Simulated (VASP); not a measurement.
# Sr16Cl31 (a cell with a defect) in VASP: notebook, part 2 of 2

VASP 6.6.1.

## Step 3: Single point, LDA

Contents of INCAR:

```
ALGO = Normal
EDIFF = 1E-6
ENCUT = 520
GGA = CA
ISIF = 2
ISMEAR = -1
LASPH = True
LCHARG = True
LELF = True
LREAL = Auto
LVHAR = True
LWAVE = False
NBANDS = 218
NELECT = 376.0
NELM = 60
PREC = Accurate
SIGMA = 0.01
```

Contents of KPOINTS:

```
k-points
0
Gamma
  1 1 1
```

Contents of POSCAR:

```
Sr16Cl31
1.0
   -6.8019177600      6.8019177600      6.8019177600
    6.8019177600     -6.8019177600      6.8019177600
    6.8019177600      6.8019177600     -6.8019177600
Sr Cl
16 31
Direct
    0.0039807402      0.0036498086      0.0043179584
    0.0039768358      0.2540869300      0.7539105212
   -0.0040260659      0.4996117308      0.5002922699
   -0.0039712072      0.7501107347      0.2498962195
    0.2543765915      0.0035981764      0.7538548239
    0.2495359801      0.2491867488      0.4954902467
    0.2327979469      0.4996807000      0.2499338609
    0.2495270666      0.7452221577     -0.0005752609
    0.5000018462     -0.0043102875      0.5003408736
    0.4999767348      0.2323507043      0.2498589929
    0.4999921596      0.4996549513     -0.0173949664
    0.4999822936      0.7501059114      0.7459391398
    0.7504563871     -0.0043383602      0.2498866199
    0.7456157590      0.2492468177     -0.0005430519
    0.7504146676      0.4996551748      0.7458885108
    0.7672427956      0.7669300459      0.5171533227
   -0.0000206816     -0.0003445290      0.2498976247
   -0.0043276780      0.2514135202      0.0016358110
   -0.0000949539      0.4996184310      0.7498729274
    0.0043963347      0.7557454704      0.5059702612
    0.2516809066     -0.0047535702      0.0015149315
    0.2516272606      0.2512586634      0.7455024689
    0.2439309845      0.4996471608      0.4982120137
    0.2439140166      0.7479545076      0.2498836939
    0.4999534237     -0.0003382351      0.7499351658
    0.5000270903      0.2436297351      0.4982592990
    0.5000471537      0.7480565439     -0.0061274955
    0.7560996067      0.0040791634      0.5059423517
    0.7483044884      0.2434997049      0.2498422418
    0.7483677404      0.4996984055     -0.0062067513
    0.7560197832      0.7556602657      0.7542651302
    0.0118126760      0.0115243702      0.7617938425
    0.0000188957      0.2496820327      0.4999464929
   -0.0118775649      0.4996882410      0.2499266330
    0.0000319345      0.7497184246     -0.0000843812
    0.2500201956     -0.0003498960      0.4998790442
    0.2659000758      0.2655284360      0.2499192360
    0.2659379923      0.4997078446      0.0157899211
    0.2499241532      0.7495460493      0.7498381122
    0.4999743099     -0.0122461298      0.2499013890
    0.5000580709      0.2655955228      0.0158054282
    0.4999308920      0.4996354169      0.7380170084
    0.5000281795      0.7338548734      0.4840841512
    0.7500405583     -0.0003189708     -0.0001481783
    0.7499760313      0.2496132391      0.7498887378
    0.7340317452      0.4996319810      0.4838722754
    0.7340863072      0.7337145194      0.2498771247
```

Potentials or basis: VASP PAW LDA potentials, release 64 (Sr_sv, Cl).

Run with:

```
> cat potpaw_LDA.64/Sr_sv/POTCAR potpaw_LDA.64/Cl/POTCAR > POTCAR
> mpirun -np 1 vasp_gam > vasp.out
```

Wall time 11 min (1 thread of Intel Xeon Platinum 8259CL at 2.50GHz (Skylake/Cascade Lake), shared host); peak memory 0.88 GiB.

It converged, with:

```
Free energy   : -223.1104 eV
Largest force : 0.224 eV/Å
```

Forces in eV/Å, atoms in the order of the input:
```
Sr  -0.010 -0.010 -0.029
Sr  -0.010 -0.029 -0.009
Sr  -0.009  0.028  0.010
Sr  -0.010  0.009  0.028
Sr  -0.028 -0.009 -0.009
Sr   0.009  0.009 -0.027
Sr   0.130 -0.129 -0.129
Sr   0.009 -0.028  0.009
Sr   0.028 -0.009  0.009
Sr  -0.129  0.129 -0.128
Sr  -0.129 -0.128  0.129
Sr   0.028  0.009 -0.009
Sr   0.010 -0.010  0.028
Sr  -0.028  0.009  0.008
Sr   0.010  0.028 -0.009
Sr   0.129  0.129  0.128
Cl   0.000  0.000  0.001
Cl   0.006  0.016  0.015
Cl   0.000  0.000  0.002
Cl   0.007 -0.016 -0.016
Cl   0.016  0.007  0.015
Cl   0.016  0.016  0.007
Cl  -0.016 -0.007  0.015
Cl  -0.016  0.015 -0.006
Cl   0.000  0.000  0.001
Cl  -0.008 -0.016  0.015
Cl  -0.008  0.015 -0.016
Cl  -0.015  0.007 -0.017
Cl   0.017 -0.016 -0.007
Cl   0.016 -0.007 -0.017
Cl  -0.015 -0.015  0.007
Cl  -0.020 -0.019 -0.019
Cl  -0.001  0.000  0.000
Cl  -0.020  0.019  0.019
Cl  -0.001  0.000 -0.001
Cl   0.001  0.000  0.000
Cl   0.000  0.000  0.102
Cl   0.000  0.102 -0.001
Cl   0.001  0.000  0.001
Cl   0.019 -0.019  0.019
Cl   0.103  0.000 -0.001
Cl   0.018  0.018 -0.017
Cl  -0.104  0.000 -0.001
Cl   0.000  0.000  0.000
Cl   0.000  0.000  0.000
Cl   0.001 -0.101  0.000
Cl   0.000 -0.001 -0.102
```

Levels at points of the mesh, in eV from the Fermi level:
```
           k point  band 186  band 187  band 188  band 189  band 190  band 191
(0.00, 0.00, 0.00)     -0.26     -0.26     -0.26      4.38      4.92      4.92
```

Caveat: the k points lie up to 0.65 Å⁻¹ apart; the cell carries a net charge on a neutralising background, which shifts energy and pressure; the cell is charged against a uniform background, so pressure and absolute levels hang on convention.

## Step 4: Single point, LDA

Contents of INCAR:

```
SYSTEM = Sr16Cl31
ALGO = Normal
EDIFF = 1E-7
ENCUT = 520
GGA = CA
ISIF = 2
ISMEAR = -1
LASPH = .TRUE.
LCHARG = .FALSE.
LREAL = Auto
LWAVE = .FALSE.
NBANDS = 218
NELECT = 376.0
NELM = 80
PREC = Accurate
SIGMA = 0.01
```

Contents of KPOINTS:

```
k-points
0
G
  1 1 1
  0 0 0
```

Contents of POSCAR:

```
Sr16Cl31
1.0
   -6.8019177600      6.8019177600      6.8019177600
    6.8019177600     -6.8019177600      6.8019177600
    6.8019177600      6.8019177600     -6.8019177600
Sr Cl
16 31
Direct
    0.0058301206      0.0055175998      0.0066372574
    0.0058454712      0.2564330652      0.7557487501
   -0.0058612287      0.4996610214      0.5008379209
   -0.0058605633      0.7505978478      0.2498962835
    0.2567825580      0.0055190039      0.7557514967
    0.2491413770      0.2487949453      0.4931480159
    0.2227496500      0.4996493107      0.2498777904
    0.2490740577      0.7428667306     -0.0010143517
    0.4999823244     -0.0062084024      0.5008029187
    0.4999954117      0.2224548860      0.2498624553
    0.5000412607      0.4996671601     -0.0271756739
    0.4999658339      0.7505011222      0.7439728079
    0.7509243171     -0.0061950371      0.2498935046
    0.7431662989      0.2486969233     -0.0010372904
    0.7509003623      0.4996569139      0.7440330510
    0.7771717725      0.7768358674      0.5270478334
    0.0000783682     -0.0002637451      0.2498933416
   -0.0066793767      0.2520172734      0.0022658242
    0.0000084414      0.4996598580      0.7498948610
    0.0066144814      0.7586656596      0.5089296058
    0.2523534158     -0.0069747510      0.0022971007
    0.2524799843      0.2521721136      0.7433644613
    0.2409487383      0.4996502704      0.4974792845
    0.2409418126      0.7472827177      0.2499200433
    0.4999855781     -0.0004260341      0.7498131007
    0.4999922894      0.2405839944      0.4974158061
    0.4999640466      0.7471539789     -0.0091815762
    0.7589857046      0.0062984304      0.5089493264
    0.7476205077      0.2406583549      0.2499486152
    0.7475753220      0.4996615007     -0.0090843588
    0.7590315504      0.7587016692      0.7564789125
    0.0182219245      0.0178727012      0.7680537084
    0.0000331636      0.2496444610      0.4999050419
   -0.0182592714      0.4996250478      0.2498683057
   -0.0000495314      0.7496219962     -0.0001415026
    0.2499797202     -0.0002837465      0.4999408586
    0.2731944217      0.2728673100      0.2498591240
    0.2731346348      0.4996619967      0.0230984504
    0.2500373285      0.7496969823      0.7499458454
    0.4999831527     -0.0186012921      0.2498399914
    0.5000020039      0.2727109995      0.0229988390
    0.5000546783      0.4996479807      0.7317292710
    0.4999572610      0.7264313292      0.4766539598
    0.7499276616     -0.0004072994     -0.0001248345
    0.7499821030      0.2496923339      0.7499320387
    0.7268273701      0.4996512871      0.4767367182
    0.7269703190      0.7266604791      0.2499455526
```

Run with:

```
> cat potpaw_LDA.64/Sr_sv/POTCAR potpaw_LDA.64/Cl/POTCAR > POTCAR
> mpirun -np 1 vasp_gam > vasp.out
```

Wall time 10 min (1 thread of Intel Xeon Platinum 8259CL at 2.50GHz (Skylake/Cascade Lake), shared host); peak memory 0.88 GiB.

It converged, with:

```
Free energy   : -223.1126 eV
Largest force : 0.236 eV/Å
```

Forces in eV/Å, atoms in the order of the input:
```
Sr   0.018  0.019  0.034
Sr   0.018  0.034  0.018
Sr   0.018 -0.034 -0.018
Sr   0.018 -0.018 -0.034
Sr   0.033  0.018  0.018
Sr  -0.019 -0.019  0.033
Sr  -0.137  0.136  0.136
Sr  -0.019  0.033 -0.018
Sr  -0.035  0.018 -0.018
Sr   0.136 -0.136  0.135
Sr   0.136  0.134 -0.135
Sr  -0.033 -0.017  0.018
Sr  -0.019  0.019 -0.033
Sr   0.033 -0.018 -0.018
Sr  -0.019 -0.033  0.019
Sr  -0.135 -0.136 -0.136
Cl   0.000 -0.001 -0.001
Cl  -0.018 -0.019 -0.019
Cl   0.001 -0.001  0.000
Cl  -0.018  0.019  0.019
Cl  -0.019 -0.018 -0.019
Cl  -0.021 -0.020 -0.019
Cl   0.019  0.018 -0.020
Cl   0.019 -0.019  0.018
Cl   0.001  0.000  0.000
Cl   0.018  0.020 -0.020
Cl   0.020 -0.020  0.020
Cl   0.018 -0.018  0.020
Cl  -0.020  0.019  0.018
Cl  -0.020  0.018  0.020
Cl   0.020  0.020 -0.018
Cl   0.026  0.026  0.024
Cl   0.000  0.000 -0.001
Cl   0.026 -0.025 -0.025
Cl   0.000  0.001  0.000
Cl   0.000  0.000  0.001
Cl   0.001  0.001 -0.095
Cl  -0.001 -0.095  0.001
Cl   0.000 -0.001  0.000
Cl  -0.024  0.026 -0.025
Cl  -0.094 -0.001  0.001
Cl  -0.024 -0.026  0.024
Cl   0.095  0.001  0.000
Cl   0.000  0.000  0.001
Cl   0.000 -0.001  0.001
Cl   0.000  0.094  0.000
Cl  -0.001 -0.001  0.093
```

Levels at points of the mesh, in eV from the Fermi level:
| k point | band 185 | band 186 | band 187 | band 188 | band 189 | band 190 | band 191 | band 192 |
| --- | --- | --- | --- | --- | --- | --- | --- | --- |
| (0.00, 0.00, 0.00) | -0.48 | -0.30 | -0.30 | -0.30 | 4.66 | 4.90 | 4.90 | 4.90 |

Caveat: the k points lie up to 0.65 Å⁻¹ apart; the cell carries a net charge on a neutralising background, which shifts energy and pressure; the cell is charged against a uniform background, so pressure and absolute levels hang on convention.
